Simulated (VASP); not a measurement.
# ZnAg (Pm-3m) in VASP: a series of runs

The runs below take ZnAg through single point, relaxation of cell and atoms, with PBEsol+D3(BJ).

All numbers are computed with VASP 6.6.1; they aren't measurements. Logs are shortened: lines on timing, memory, paths and dates and some standing lists are left out, and cuts for length are marked.

**1. The structure**

Symmetry: Pm-3m, No. 221, cubic system. The conventional cell has a = 3.075 Å, b = 3.075 Å, c = 3.075 Å, α = 90.00°, β = 90.00°, γ = 90.00°. Around Zn (site symmetry m-3m) lie 8 Ag at 2.66 Å. Ag (site symmetry m-3m) has 8 Zn at 2.66 Å as nearest neighbours.

**2. Single point, PBEsol+D3(BJ)**

The input, INCAR:

```
ALGO = Normal ; EDIFF = 1E-7
ENCUT = 520 ; GGA = PS
ISIF = 2 ; ISMEAR = 0
IVDW = 12 ; LASPH = T
LCHARG = F ; LREAL = F
LWAVE = F ; NBANDS = 18
NELM = 100 ; PREC = Accurate
SIGMA = 0.1
```

The input, KPOINTS:

```
k-points
0
Gamma
  8 8 8
```

The input, POSCAR:

```
ZnAg
1.0
    3.0745980577      0.0000000000      0.0000000000
    0.0000000000      3.0745980577      0.0000000000
    0.0000000000      0.0000000000      3.0745980577
Zn Ag
1 1
Direct
    0.5000000000      0.5000000000      0.5000000000
    0.0000000000      0.0000000000      0.0000000000
```

Potentials or basis: VASP PAW PBE potentials, release 64 (Zn, Ag).

The run is started by

```console
$ cat potpaw_PBE.64/Zn/POTCAR potpaw_PBE.64/Ag/POTCAR > POTCAR
$ mpirun -np 1 vasp_std > vasp.out
```

OUTCAR:

```text
EDIFF = 1E-7
   ENCUT = 520
   GGA = PS
   ISIF = 2
   ISMEAR = 0
   IVDW = 12
   LASPH = T
   LREAL = F
   NELM = 100
   PREC = Accurate
 IVDW          = 12

 ion  position               nearest neighbor table
   1  0.500  0.500  0.500-   2 2.66   2 2.66   2 2.66   2 2.66   2 2.66   2 2.66   2 2.66   2 2.66

   2  0.000  0.000  0.000-   1 2.66   1 2.66   1 2.66   1 2.66   1 2.66   1 2.66   1 2.66   1 2.66

  LATTYP: Found a simple cubic cell.
 ALAT       =     3.0745980577

  Lattice vectors:

 A1 = (   3.0745980577,   0.0000000000,   0.0000000000)
 A2 = (   0.0000000000,   3.0745980577,   0.0000000000)
 A3 = (   0.0000000000,   0.0000000000,   3.0745980577)

Analysis of symmetry for initial positions (statically):
=====================================================================
 Subroutine PRICEL returns:
 Original cell was already a primitive cell.

 Routine SETGRP: Setting up the symmetry group for a
 simple cubic supercell.

 Subroutine GETGRP returns: Found 48 space group operations
 (whereof 48 operations were pure point group operations)
 out of a pool of 48 trial point group operations.

The static configuration has the point symmetry O_h .

Analysis of symmetry for dynamics (positions and initial velocities):
=====================================================================
 Subroutine PRICEL returns:
 Original cell was already a primitive cell.

 Routine SETGRP: Setting up the symmetry group for a
 simple cubic supercell.

 Subroutine GETGRP returns: Found 48 space group operations
 (whereof 48 operations were pure point group operations)
 out of a pool of 48 trial point group operations.

The dynamic configuration has the point symmetry O_h .

 Subroutine INISYM returns: Found 48 space group operations
 (whereof 48 operations are pure point group operations),
 and found     1 'primitive' translations

----------------------------------------------------------------------------------------

                                     Primitive cell

  volume of cell :      29.0646

  direct lattice vectors                    reciprocal lattice vectors
     3.074598058  0.000000000  0.000000000     0.325245766  0.000000000  0.000000000
     0.000000000  3.074598058  0.000000000     0.000000000  0.325245766  0.000000000
     0.000000000  0.000000000  3.074598058     0.000000000  0.000000000  0.325245766

  length of vectors
     3.074598058  3.074598058  3.074598058     0.325245766  0.325245766  0.325245766

[... 80 lines left out ...]
   EDIFF  = 0.1E-06   stopping-criterion for ELM
   LREAL  =      F    real-space projection
   EDIFFG = 0.1E-05   stopping-criterion for IOM
   NSW    =      0    number of steps for IOM
   IBRION =     -1    ionic relax: 0-MD 1-quasi-New 2-CG
   NFREE  =      0    steps in history (QN), initial steepest desc. (CG)
   ISIF   =      2    stress and relaxation
   ISYM   =      2    0-nonsym 1-usesym 2-fastsym
   POTIM  = 0.5000    time-step for ionic-motion
   TEBEG  =    0.0;   TEEND  =   0.0 temperature during run
   PSTRESS=    0.0 pullay stress
   NELECT =      23.0000    total number of electrons
   NUPDOWN=      -1.0000    fix difference up-down
   EMIN   =  10.00;   EMAX   =-10.00  energy-range for DOS
   EFERMI =   0.00;   METHOD = LEGACY
   ISMEAR =     0;   SIGMA  =   0.10  broadening in eV -4-tet -1-fermi 0-gaus
   EFERMI_NEDOS =   21; number of points for ismear=-14 and -15
   IALGO  =     38    algorithm
   IMIX   =      4    mixing-type and parameters
     AMIX     =   0.40;   BMIX     =  1.00
     AMIX_MAG =   1.60;   BMIX_MAG =  1.00
  volume/ion in A,a.u.               =      14.53        98.07
  Fermi-wavevector in a.u.,A,eV,Ry     =   1.514244  2.861506 31.197259  2.292934
  Thomas-Fermi vector in A             =   2.623927
   LORBIT       =      0    0 simple, 1 ext, 2 COOP (PROOUT), +10 PAW based schemes
   GGA     = PS    functional components
   LHFCALC =     F    Hartree Fock is set to
   AEXX    =    0.0000 exact exchange contribution
   IVDW    =    12    specifies the selected vdW correction
   LEPSILON=     F    determine dielectric tensor
   LRPA    =     F    only Hartree local field effects (RPA)
 non-spin polarized calculation
 Gauss-broadening in eV      SIGMA  =   0.10
  energy-cutoff  :      520.00
  volume of cell :       29.06
 maximum number of plane-waves:       804
 NGX is ok and might be reduce to    24
   NGX = 11   NGY = 11   NGZ = 11

 number of electron      22.9999977 magnetization

 Free energy of the ion-electron system (eV)
  ---------------------------------------------------
  ext. energy  EPLUGINS =         0.00000000
  ---------------------------------------------------
  free energy    TOTEN  =        -5.00871564 eV

  energy without entropy =       -5.00657972  energy(sigma->0) =       -5.00764768

 E-fermi :   6.8411     XC(G=0): -12.6917

 val. band max:        6.7245622558   @ k =   0.3750   0.2500   0.1250
 cond. band min:       6.9522210897   @ k =   0.3750   0.3750   0.1250
 fundamental gap:      0.2276588339
 Fermi energy:         6.8410731220

 k-point     1 :       0.0000    0.0000    0.0000
  band No.  band energies     occupation
      1      -3.0403      2.00000
      2      -1.1524      2.00000
      3      -1.1524      2.00000
      4      -0.3914      2.00000
      5      -0.3914      2.00000
      6      -0.3914      2.00000
[... 481 lines left out ...]
      5      -0.1096      2.00000
      6       0.6245      2.00000
[... 10 lines left out ...]
     17      20.0348      0.00000
     18      22.5872      0.00000

 [... further k-points ...]

------------------------ aborting loop because EDIFF is reached ----------------------------------------

 Edisp (eV)   -0.99956

 E8    (eV) :    -0.6557

  FORCE on cell =-STRESS in cart. coord.  units (eV):
  Direction    XX          YY          ZZ          XY          YZ          ZX
  --------------------------------------------------------------------------------------
  -------------------------------------------------------------------------------------
  Total       0.04042     0.04042     0.04042     0.00000     0.00000     0.00000
  in kB       2.22818     2.22818     2.22818     0.00000     0.00000     0.00000
  external pressure =        2.23 kB  Pullay stress =        0.00 kB

 VOLUME and BASIS-vectors are now :
 -----------------------------------------------------------------------------
  energy-cutoff  :      520.00
  volume of cell :       29.06
      direct lattice vectors                 reciprocal lattice vectors
     3.074598058  0.000000000  0.000000000     0.325245766  0.000000000  0.000000000
     0.000000000  3.074598058  0.000000000     0.000000000  0.325245766  0.000000000
     0.000000000  0.000000000  3.074598058     0.000000000  0.000000000  0.325245766

 POSITION                                       TOTAL-FORCE (eV/Angst)
 -----------------------------------------------------------------------------------
      1.53730      1.53730      1.53730         0.000000      0.000000      0.000000
      0.00000      0.00000      0.00000         0.000000      0.000000      0.000000
 -----------------------------------------------------------------------------------
    total drift:                                0.000000      0.000000     -0.000000

  FREE ENERGIE OF THE ION-ELECTRON SYSTEM (eV)
  ---------------------------------------------------
  free  energy   TOTEN  =        -6.0082722129 eV

  energy  without entropy=       -6.0061362965  energy(sigma->0) =       -6.00720425
```

It took 7.2 s on 1 thread of Intel Xeon 6975P-C, shared host; peak memory 0.16 GiB.

Results:

| Item | Value |
| --- | --- |
| Free energy | -6.0083 eV |
| Pressure | 0.2 GPa |
| Band gap on the k mesh | none (metal or under the smearing width) |
| Dispersion energy per atom | -0.500 eV |

Levels at points of the mesh, in eV from the Fermi level:
```csv
k point,band 9,band 10,band 11,band 12,band 13,band 14
"(0.00, 0.00, 0.00)",-4.20,-4.20,-4.20,5.73,5.73,5.73
"(0.50, 0.00, 0.00)",-5.16,-5.16,-4.38,-2.42,11.38,11.38
"(0.50, 0.50, 0.00)",-4.39,-3.81,-1.67,-1.67,2.05,2.75
"(0.50, 0.50, 0.50)",-3.78,-3.78,2.21,4.46,4.46,4.46
```

Caveat: the PAW data sets were made with another functional, which shifts forces and pressure a little; pairwise dispersion overbinds metals, which lowers pressure and volume.

**3. Relaxation of cell and atoms, PBEsol+D3(BJ)**

This run uses another cell than the first one, of 15.72 Å³/atom, 1.082 times its volume.

The input, INCAR:

```
SYSTEM = ZnAg
PREC = Accurate
ENCUT = 600
EDIFF = 1E-7
ISMEAR = 0
SIGMA = 0.1
LREAL = .False.
LASPH = .True.
NELM = 80
ALGO = Normal
ISIF = 8
LWAVE = .False.
LCHARG = .False.
GGA = PS
IVDW = 12
IBRION = 2
NSW = 80
EDIFFG = -0.01
```

The input, KPOINTS:

```
Automatic mesh
0
Gamma
  8 8 8
  0 0 0
```

The input, POSCAR:

```
ZnAg
1.0
    3.1560000000      0.0000000000      0.0000000000
    0.0000000000      3.1560000000      0.0000000000
    0.0000000000      0.0000000000      3.1560000000
Zn Ag
1 1
Direct
    0.5000000000      0.5000000000      0.5000000000
    0.0000000000      0.0000000000      0.0000000000
```

Potentials or basis: VASP PAW PBE potentials, release 64 (Zn, Ag).

The run is started by

```console
$ cat potpaw_PBE.64/Zn/POTCAR potpaw_PBE.64/Ag/POTCAR > POTCAR
$ mpirun -np 1 vasp_std > vasp.out
```

OUTCAR:

```text
SYSTEM = ZnAg
   PREC = Accurate
   ENCUT = 600
   EDIFF = 1E-7
   ISMEAR = 0
   LREAL = .False.
   LASPH = .True.
   NELM = 80
   ISIF = 8
   GGA = PS
   IVDW = 12
   IBRION = 2
   NSW = 80
   EDIFFG = -0.01
 IVDW          = 12

 ion  position               nearest neighbor table
   1  0.500  0.500  0.500-   2 2.73   2 2.73   2 2.73   2 2.73   2 2.73   2 2.73   2 2.73   2 2.73

   2  0.000  0.000  0.000-   1 2.73   1 2.73   1 2.73   1 2.73   1 2.73   1 2.73   1 2.73   1 2.73

  LATTYP: Found a simple cubic cell.
 ALAT       =     3.1560000000

  Lattice vectors:

 A1 = (   3.1560000000,   0.0000000000,   0.0000000000)
 A2 = (   0.0000000000,   3.1560000000,   0.0000000000)
 A3 = (   0.0000000000,   0.0000000000,   3.1560000000)

Analysis of symmetry for initial positions (statically):
=====================================================================
 Subroutine PRICEL returns:
 Original cell was already a primitive cell.

 Routine SETGRP: Setting up the symmetry group for a
 simple cubic supercell.

 Subroutine GETGRP returns: Found 48 space group operations
 (whereof 48 operations were pure point group operations)
 out of a pool of 48 trial point group operations.

The static configuration has the point symmetry O_h .

Analysis of symmetry for dynamics (positions and initial velocities):
=====================================================================
 Subroutine PRICEL returns:
 Original cell was already a primitive cell.

 Routine SETGRP: Setting up the symmetry group for a
 simple cubic supercell.

 Subroutine GETGRP returns: Found 48 space group operations
 (whereof 48 operations were pure point group operations)
 out of a pool of 48 trial point group operations.

The dynamic configuration has the point symmetry O_h .

 Subroutine INISYM returns: Found 48 space group operations
 (whereof 48 operations are pure point group operations),
 and found     1 'primitive' translations

----------------------------------------------------------------------------------------

                                     Primitive cell

  volume of cell :      31.4348

[... 107 lines left out ...]
     AMIX     =   0.40;   BMIX     =  1.00
     AMIX_MAG =   1.60;   BMIX_MAG =  1.00
  volume/ion in A,a.u.               =      15.72       106.07
  Fermi-wavevector in a.u.,A,eV,Ry     =   1.475187  2.787699 29.608687  2.176177
  Thomas-Fermi vector in A             =   2.589867
   LORBIT       =      0    0 simple, 1 ext, 2 COOP (PROOUT), +10 PAW based schemes
   GGA     = PS    functional components
   LHFCALC =     F    Hartree Fock is set to
   AEXX    =    0.0000 exact exchange contribution
   IVDW    =    12    specifies the selected vdW correction
   LEPSILON=     F    determine dielectric tensor
   LRPA    =     F    only Hartree local field effects (RPA)
 conjugate gradient relaxation of ions
 non-spin polarized calculation
 Gauss-broadening in eV      SIGMA  =   0.10
  energy-cutoff  :      600.00
  volume of cell :       31.43
 maximum number of plane-waves:      1064
 NGX is ok and might be reduce to    28
   NGX = 13   NGY = 13   NGZ = 13

--------------------------------------- Ionic step        1  -------------------------------------------

 number of electron      22.9999989 magnetization

 Free energy of the ion-electron system (eV)
  ---------------------------------------------------
  ext. energy  EPLUGINS =         0.00000000
  ---------------------------------------------------
  free energy    TOTEN  =        -5.02155076 eV

  energy without entropy =       -5.02068629  energy(sigma->0) =       -5.02111853

------------------------ aborting loop because EDIFF is reached ----------------------------------------

 Edisp (eV)   -0.92271

 E8    (eV) :    -0.6052
[... 71 lines left out ...]
--------------------------------------- Ionic step        3  -------------------------------------------

 number of electron      23.0000010 magnetization

 Free energy of the ion-electron system (eV)
  ---------------------------------------------------
  ext. energy  EPLUGINS =         0.00000000
  ---------------------------------------------------
  free energy    TOTEN  =        -5.01168039 eV

  energy without entropy =       -5.00958781  energy(sigma->0) =       -5.01063410

 E-fermi :   6.8212     XC(G=0): -12.6820

 val. band max:        6.7040101598   @ k =   0.3750   0.2500   0.1250
 cond. band min:       6.9336191392   @ k =   0.3750   0.3750   0.1250
 fundamental gap:      0.2296089794
 Fermi energy:         6.8212220376

 k-point     1 :       0.0000    0.0000    0.0000
  band No.  band energies     occupation
      1      -3.0464      2.00000
      2      -1.1651      2.00000
      3      -1.1651      2.00000
      4      -0.4082      2.00000
      5      -0.4082      2.00000
      6      -0.4082      2.00000
      7       1.3736      2.00000
      8       1.3736      2.00000
      9       2.6243      2.00000
     10       2.6243      2.00000
     11       2.6243      2.00000
     12      12.5485      0.00000
     13      12.5485      0.00000
     14      12.5485      0.00000
[... 401 lines left out ...]
      2      -1.0593      2.00000
      3      -0.7271      2.00000
      4      -0.7163      2.00000
      5      -0.1277      2.00000
      6       0.6090      2.00000
      7       1.6780      2.00000
      8       1.8727      2.00000
      9       1.9739      2.00000
     10       2.7333      2.00000
     11       5.1921      2.00000
     12       5.4173      2.00000
     13      10.0285      0.00000
     14      10.9385      0.00000
     15      16.4068      0.00000

 [... further k-points ...]

------------------------ aborting loop because EDIFF is reached ----------------------------------------

 Edisp (eV)   -0.99788

 E8    (eV) :    -0.6546
[... 25 lines left out ...]
  FREE ENERGIE OF THE ION-ELECTRON SYSTEM (eV)
  ---------------------------------------------------
  free  energy   TOTEN  =        -6.0095634251 eV

  energy  without entropy=       -6.0074708399  energy(sigma->0) =       -6.00851713

 reached required accuracy - stopping structural energy minimisation
```

OSZICAR:

```text
N       E                     dE             d eps       ncg     rms          rms(c)
DAV:   1     0.130305174211E+03    0.13031E+03   -0.13073E+04  1050   0.218E+03
DAV:   2    -0.180718716035E+01   -0.13211E+03   -0.12806E+03  1071   0.362E+02
DAV:   3    -0.558461030003E+01   -0.37774E+01   -0.37630E+01  1253   0.727E+01
[... 27 lines left out ...]
DAV:   4    -0.501202910803E+01    0.12691E-01   -0.98561E-03  1461   0.256E+00    0.148E-01
DAV:   5    -0.501166641007E+01    0.36270E-03   -0.21426E-03  1093   0.857E-01    0.447E-02
DAV:   6    -0.501168814277E+01   -0.21733E-04   -0.20656E-04  1113   0.155E-01    0.272E-02
DAV:   7    -0.501168003697E+01    0.81058E-05   -0.76289E-05  1313   0.155E-01    0.735E-03
DAV:   8    -0.501168040490E+01   -0.36793E-06   -0.41838E-06  1085   0.316E-02    0.361E-04
DAV:   9    -0.501168039028E+01    0.14622E-07   -0.74621E-08   532   0.418E-03
   3 F= -.60095634E+01 E0= -.60085171E+01  d E =-.652991E-01
```

CONTCAR:

```text
ZnAg
   1.00000000000000
     3.0762875607904796    0.0000000000000000    0.0000000000000000
     0.0000000000000000    3.0762875607904796    0.0000000000000000
     0.0000000000000000    0.0000000000000000    3.0762875607904796
  Zn              Ag
     1     1
Direct
     0.5000000000000000    0.5000000000000000    0.5000000000000000
     0.0000000000000000    0.0000000000000000    0.0000000000000000

  0.00000000E+00  0.00000000E+00  0.00000000E+00
  0.00000000E+00  0.00000000E+00  0.00000000E+00
```

Run time: 30 s. Hardware: 1 thread of Intel Xeon 6975P-C, shared host; peak memory 0.19 GiB.

What came out:

- Free energy: -6.0096 eV
- Relaxed volume: 14.56 Å³/atom
- Relaxed cell: a = 3.076 Å, b = 3.076 Å, c = 3.076 Å, α = 90.00°, β = 90.00°, γ = 90.00°
- Space group after relaxing (to 0.05 Å): Pm-3m (No. 221)
- Energy gained by relaxing: 32.6 meV/atom
- Ionic steps: 3
- Pressure after relaxing: 0.0 GPa
- Band gap on the k mesh: none (metal or under the smearing width)
- Dispersion energy per atom: -0.499 eV

The path:
| step | energy change (eV) | largest force (eV/Å) | pressure (GPa) | volume (Å³) |
| --- | --- | --- | --- | --- |
| 1 | 0.0000 | 0.0000 | -8.23 | 31.43 |
| 2 | -0.0425 | 0.0000 | 6.31 | 27.90 |
| 3 | -0.0653 | 0.0000 | 0.01 | 29.11 |

Final structure:
```
Zn Ag
1.0
     3.07629    0.00000    0.00000
     0.00000    3.07629    0.00000
     0.00000    0.00000    3.07629
Zn Ag
1 1
Direct
  0.50000 0.50000 0.50000
  0.00000 0.00000 0.00000
```

Caveat: the PAW data sets were made with another functional, which shifts forces and pressure a little; pairwise dispersion overbinds metals, which lowers pressure and volume.

(Part 1 of 2 ends here.)
